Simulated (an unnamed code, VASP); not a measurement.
**Cross-check of SnS between VASP and the unnamed code**

Aim: how closely do two programs agree when they are given the same cell, functional and k mesh?

Calculated with the unnamed code; plane waves, with VASP 6.6.1 beside it; zone-centre phonons at PBEsol.

In doubt: the program warns that the response may not be converged on this k-mesh, which bears on the force constants and all frequencies.

### 1. Set-up

It takes space group Fm-3m (No. 225, cubic). The conventional cell has a = 5.783 Å, b = 5.783 Å, c = 5.783 Å, α = 90.00°, β = 90.00°, γ = 90.00°. Nearest to Sn lie 6 S at 2.89 Å. Nearest to S lie 6 Sn at 2.89 Å. Farther neighbours and most contacts between anions are not listed.

Coordinates:

```cif
data_structure
_symmetry_space_group_name_H-M 'Fm-3m'
_symmetry_Int_Tables_number 225
_cell_length_a 5.7833
_cell_length_b 5.7833
_cell_length_c 5.7833
_cell_angle_alpha 90.000
_cell_angle_beta 90.000
_cell_angle_gamma 90.000
_cell_volume 193.43
loop_
_atom_site_label
_atom_site_type_symbol
_atom_site_symmetry_multiplicity
_atom_site_Wyckoff_symbol
_atom_site_fract_x
_atom_site_fract_y
_atom_site_fract_z
_atom_site_occupancy
Sn1 Sn 4 b 0.50000 0.00000 0.00000 1
S1 S 4 a 0.00000 0.00000 0.00000 1
```

### 2. The unnamed code: zone-centre phonons, PBEsol

The unnamed code runs on its default PAW (the set named soft_2) files.

Second derivatives magnify differences that forces hide, and they need a tight electronic threshold.

The input, input.yaml:

```yaml
crystal:
  lattice:
    - [0.0, 2.8916629284, 2.8916629284]
    - [2.8916629284, 0.0, 2.8916629284]
    - [2.8916629284, 2.8916629284, 0.0]
  atoms:
    - { symbol: Sn, position: [0.5, 0.5, 0.5] }
    - { symbol: S, position: [0.0, 0.0, 0.0] }
hamiltonian:
  xc: pbesol
  pseudopotentials: { kind: paw }
kpoints:
  mp_grid: { grid: [12, 12, 12] }
scf:
  occupations: { method: fixed }
phonons:
  method: dfpt
  qpoints: [[0, 0, 0]]
  dielectric: true
  rigid_motions: translations
```

Launch:

```bash
$ dft run input.yaml --threads 4 --pin off --max-ram 9216MiB --backend cpu --events-out ev --progress --plain --runs-dir out
```

Numbers of over 12 decimals in the logs are rounded to 6 here.

The log of the run:

```text
Engine: dft, aarch64-unknown-linux-gnu
Pseudopotentials: kind: paw
Pseudopotential: Sn, paw, valence charge 14, recommended cutoff 420 eV (normal), Sn.paw
Pseudopotential: S, paw, valence charge 6, recommended cutoff 420 eV (normal), S.paw
Functional definition: PBEsol
  exchange = pbesol_x
  correlation = pbesol_c
Crystal: 2 atoms, lattice volume = 48.359 Å³
Basis set: ecut = 420 eV, 941 PW (Γ), exchange–correlation on 60×60×60 points (8 copies of the dense FFT grid, shifted against one another)
Bands: 14, of which v1, the nominal top of the filled ones, is band 10 counted from 1 (9 counted from 0)
Symmetry: 48 space group operations
k-points: 163 of 1728 (irreducible under 8 space group operations, time reversal used)
Non-local potential: Sn, projectors of the file, l = 0: 2, l = 1: 2, l = 2: 2, l = 3: 2
Non-local potential: S, projectors of the file, l = 0: 2, l = 1: 2, l = 2: 2
PAW form: soft (Blöchl's): semilocal exchange-correlation on the pseudo side does not see the compensation charge
PAW frozen core: Sn, regenerated for the run's functional, and the local potential with it (the file was generated under x = pbe(κ = 0.804, μ = 0.219515), c = pbe(β = 0.066725))
PAW frozen core: S, regenerated for the run's functional, and the local potential with it (the file was generated under x = pbe(κ = 0.804, μ = 0.219515), c = pbe(β = 0.066725))
PAW one-centre angular grid: Sn, 590 points (default); XC on 64 Gauss nodes
PAW one-centre angular grid: S, 110 points (default); XC on 64 Gauss nodes
Initial density: superposition of atomic densities (neutral atoms: chi_scale 0, normalization atom), corrected by the library's trained network
Initial wavefunctions: pseudopotential atomic-orbital guess
Functional: x = pbesol(κ = 0.804, μ = 0.123457), c = pbesol(β = 0.046)
SCF iter   1: F=—  HF=-6835.560844 eV  |F-HF|=—  |Δ(HF+E_count)|=         —  Δρ=4.56e-3  dr2=1.72e-2  ethr=1.77e-3  ⟨swp⟩=4.9  Hψ=11249  notcnv=0  defer=263
preconditioner: auto → none  [insulator: Δε(μ)=0.282 eV  Ē_g=17.478 eV  n_scr=14 (ndim 8)  ℏωp=23.9 eV  f_vac=0.000  ε∞_Penn≈2.9]
SCF iter   2: F=—  HF=-6835.554767 eV  |F-HF|=—  |Δ(HF+E_count)|=   6.08e-3  Δρ=1.74e-3  dr2=2.44e-3  ethr=8.59e-5  ⟨swp⟩=2.1  Hψ=4662  notcnv=0  defer=310
SCF iter   3: F=—  HF=-6835.553963 eV  |F-HF|=—  |Δ(HF+E_count)|=   8.04e-4  Δρ=4.11e-4  dr2=6.49e-5  ethr=1.22e-5  ⟨swp⟩=2.3  Hψ=3590  notcnv=0  defer=309
SCF iter   4: F=—  HF=-6835.553963 eV  |F-HF|=—  |Δ(HF+E_count)|=   1.76e-7  Δρ=1.22e-4  dr2=3.08e-6  ethr=3.24e-7  ⟨swp⟩=2.4  Hψ=3640  notcnv=0  defer=233
SCF iter   5: F=—  HF=-6835.553966 eV  |F-HF|=—  |Δ(HF+E_count)|=   2.95e-6  Δρ=5.27e-5  dr2=1.36e-6  ethr=1.54e-8  ⟨swp⟩=2.0  Hψ=3912  notcnv=0  defer=13
SCF iter   6: F=—  HF=-6835.553965 eV  |F-HF|=—  |Δ(HF+E_count)|=   8.87e-7  Δρ=1.93e-5  dr2=1.81e-7  ethr=6.80e-9  ⟨swp⟩=2.2  Hψ=3261  notcnv=0
SCF iter   7: F=—  HF=-6835.553965 eV  |F-HF|=—  |Δ(HF+E_count)|=   1.14e-7  Δρ=1.76e-6  dr2=1.19e-9  ethr=9.03e-10  ⟨swp⟩=2.0  Hψ=3901  notcnv=0
SCF iter   8: F=-6835.553965 eV  HF=-6835.553965 eV  |F-HF|=6.37e-12  |Δ(HF+E_count)|=  7.13e-10  Δρ=1.21e-7  dr2=6.27e-12  ethr=1.00e-12  ⟨swp⟩=8.4  Hψ=13702  notcnv=0
SCF 1 converged in 8 iterations: F = -6835.553965 eV  dr2 = 6.27e-12
  greatest PAW one-centre occupation: 0.993 electrons in one spin orbital (limit 2), on the Sn atom at site 0 (counted from 0), in its partial waves of l = 2
NSCF: frozen V_eff on 163 k-points
NSCF: frozen V_eff on 163 k-points
[...]
DFPT response loops at Γ: preconditioner auto → none (the input reference at scf.mixing.eps_inf says where Resta's filter doesn't serve); β = 0.50; Broyden in place of MSR1
── the response to a field inside a basis, on 16×16×16 k-points: an SCF that follows is theirs, and a resumed run solves both again ──
Bands: 11, of which v1, the nominal top of the filled ones, is band 10 counted from 1 (9 counted from 0)
k-points: 408 of 4096 (irreducible under 12 space group operations)
Initial density: handed on by an earlier stage of this run
Initial wavefunctions: pseudopotential atomic-orbital guess (no wavefunctions were taken with the density)
Eigensolver: Dense (408 Hₖ)
SCF iter   1: F=—  HF=-6835.552730 eV  |F-HF|=—  |Δ(HF+E_count)|=         —  Δρ=1.09e-4  dr2=6.12e-6  ethr=1.00e-1
preconditioner: auto → none  [insulator: Δε(μ)=0.109 eV  Ē_g=15.554 eV  n_scr=14 (ndim 8)  ℏωp=23.9 eV  f_vac=0.000  ε∞_Penn≈3.4]
SCF iter   2: F=—  HF=-6835.552730 eV  |F-HF|=—  |Δ(HF+E_count)|=   3.08e-7  Δρ=6.16e-5  dr2=1.06e-6  ethr=3.06e-8
SCF iter   3: F=—  HF=-6835.552730 eV  |F-HF|=—  |Δ(HF+E_count)|=   3.45e-7  Δρ=2.46e-5  dr2=4.52e-7  ethr=5.32e-9
SCF iter   4: F=-6835.552730 eV  HF=-6835.552730 eV  |F-HF|=8.07e-9  |Δ(HF+E_count)|=   7.10e-8  Δρ=4.33e-6  dr2=1.09e-8  ethr=2.26e-9
SCF 1 converged in 4 iterations: F = -6835.552730 eV  dr2 = 1.09e-8
DFPT response loops at Γ: mixed as the last ones told, above
WARN: field response: inside a basis, on 16×16×16 points, no mesh in reach settles it: take ε∞, Z* and everything formed from them with what they may err, as stated (eps_inf_uncertainty, zstar_uncertainty_e), and compare with field_mesh: kpoints on a denser kpoints.mp_grid
WARN: field response: ε∞ stands inside a basis, on 16×16×16 points; the force constants stand on the 12×12×12 k-mesh, whose period is 5.19 times the interband length at k = (0.0000, 0.0000, -0.5000), direct gap 0.767 eV, under 14: take them and everything formed from them as unconverged, and compare with a denser kpoints.mp_grid
SCF converged after 8 iterations
Free energy (F): -6835.553965 eV
Harris-Foulkes:  -6835.553965 eV  (|F-HF|=6.37e-12)
Internal energy: -6835.553965 eV  (E = F + TS)
E sigma→0 (E₀):  -6835.553965 eV
Fermi energy:    8.649261 eV
--- Per-component energies (eV) ---
  E_band       = -100.360096
  E_kinetic    = 291.148355
  E_local      = -1051.214081  (includes V_loc(G=0)·N_el)
  E_nonlocal   = -2.376244
  E_hartree    = 599.897523
  E_xc         = -476.116687
  E_vxc        = -184.800260  (∫ρ·V_xc dr)
  E_paw        = -4645.109631  (= ΣΔE_a)
  E_vpaw       = -352.912808  (= ΣTr[D̂ρ^β])
  E_aug_tail   = 0.000001  (compensation charges beyond the density's cutoff)
  E_ewald      = -1552.129990
  E_core_change = 0.346789  (= ΣΔE_core)
  E_smearing   = -0.000000  (= −TS)
  E_closure    = 0.000000  (closes the sum)
  Σ components = -6835.553965   (vs F -6835.553965, Δ=0.00e0)
--- Band table (eV; the first three rows and the last of 163) ---
  k-point 0: bands = [... 6 lower, 3.8407, 6.0500, 6.0500, 6.0500, 13.4835, 13.4835, 13.4835, 14.4988]
  k-point 1: bands = [... 6 lower, 3.4631, 6.0579, 6.0579, 6.3709, 12.8613, 13.0010, 13.0010, 14.6317]
  k-point 2: bands = [... 6 lower, 2.6847, 6.0836, 6.0836, 6.9801, 11.8513, 12.1356, 12.1356, 14.7179]
  k-point 162: bands = [... 6 lower, 1.6419, 3.5100, 3.5100, 7.6073, 10.3710, 13.0441, 13.0441, 16.2784]
--- Phonons (Γ-DFPT): 2 representative perturbations + reference, on 163 of 1728 k-points (Σ response iterations 6) ---
  k mesh reduced under 8 symmetry operations, with k and −k counted as one. Each operation leaves every solved perturbation unchanged. A smaller set is not considered because the run solves the response to a homogeneous field
  ASR residual: 1.236e-4 → 0.000e0 eV/Å²; symmetrization residual: 3.868e-6 eV/Å²
  ASR residual per site (eV/Å²): 1.24e-4 7.25e-5
  Γ frequencies (cm⁻¹): -30.29 -30.29 -30.29 0.00 0.00 0.00
  ε∞ (high-frequency dielectric tensor):
      153.500652     0.000000    -0.000000
        0.000000   153.500652     0.000000
       -0.000000     0.000000   153.500652
  softest optical mode at Γ: -30.29 cm⁻¹; the repairs (sum rule, projections) moved no ω² at Γ by more than (0.90 cm⁻¹)²
  Born effective charges Z* (e; rows j = field, columns β = displacement):
    site 0:
         5.52688    0.00000    0.00000
        -0.00000    5.52688    0.00000
         0.00000    0.00000    5.52688
    site 1:
        -5.52688   -0.00000   -0.00000
         0.00000   -5.52688   -0.00000
        -0.00000   -0.00000   -5.52688
  Z* charge neutrality: 1.061e-2 e pre-enforcement
  solved inside a basis spanned on kpoints, on 16×16×16 k-points, which do not settle them: ε∞ is read to err by 1.4e1, Z* by 5.2e-1 e (field_mesh: kpoints solves on kpoints); Z* is corrected for what the basis lacks
  optical modes at Γ without the LO–TO term, one row a degenerate level:
      ω (cm⁻¹)  modes    IR ((D/Å)²/amu)
        -30.29      3            83.7545
  optical modes at Γ + LO–TO along q̂ = [1.0000, 0.0000, 0.0000]:
      ω (cm⁻¹)  modes    IR ((D/Å)²/amu)
        -30.29      2            55.8363
         84.29      1            27.9182
  optical modes at Γ + LO–TO along q̂ = [0.0000, 1.0000, 0.0000]:
      ω (cm⁻¹)  modes    IR ((D/Å)²/amu)
        -30.29      2            55.8363
         84.29      1            27.9182
  optical modes at Γ + LO–TO along q̂ = [0.0000, 0.0000, 1.0000]:
      ω (cm⁻¹)  modes    IR ((D/Å)²/amu)
        -30.29      2            55.8363
         84.29      1            27.9182
--- Phonons (arbitrary-q DFPT): 1 explicit q-point ---
  q = [0, 0, 0] (of the zone-centre solve; hermiticity 9.08e-5, symmetrization 2.84e-11): -30.29 -30.29 -30.29 0.00 0.00 0.00
  sum rule: each row above includes the acoustic sum rule's correction from the zone centre's row sums; it moved no ω² by more than (0.78 cm⁻¹)²
```

The job ended after 32 s (4 threads of Arm Neoverse V2, shared host; peak memory 1.1 GiB).

In the SCF lines HF is the Harris–Foulkes energy and dr2 the Hartree energy of the density residual, in eV; the loop may stop once dr2 is under the threshold and the program's other checks hold. Hψ counts applications of the Hamiltonian.

[end of part 1 of 2]

[Lines on the potential files, build, host, timing and source positions are cut from VASP's logs without a mark.]

[Logs are printed without paths, hosts, clocks, repeated set-up lines and the standing remarks that a program may print on its own settings, such as how far it seeks lower states.]

[Hosts, paths, dates, database ids (printed as entryN), source tags and the programs' standing remarks are cut or masked in the printed files.]
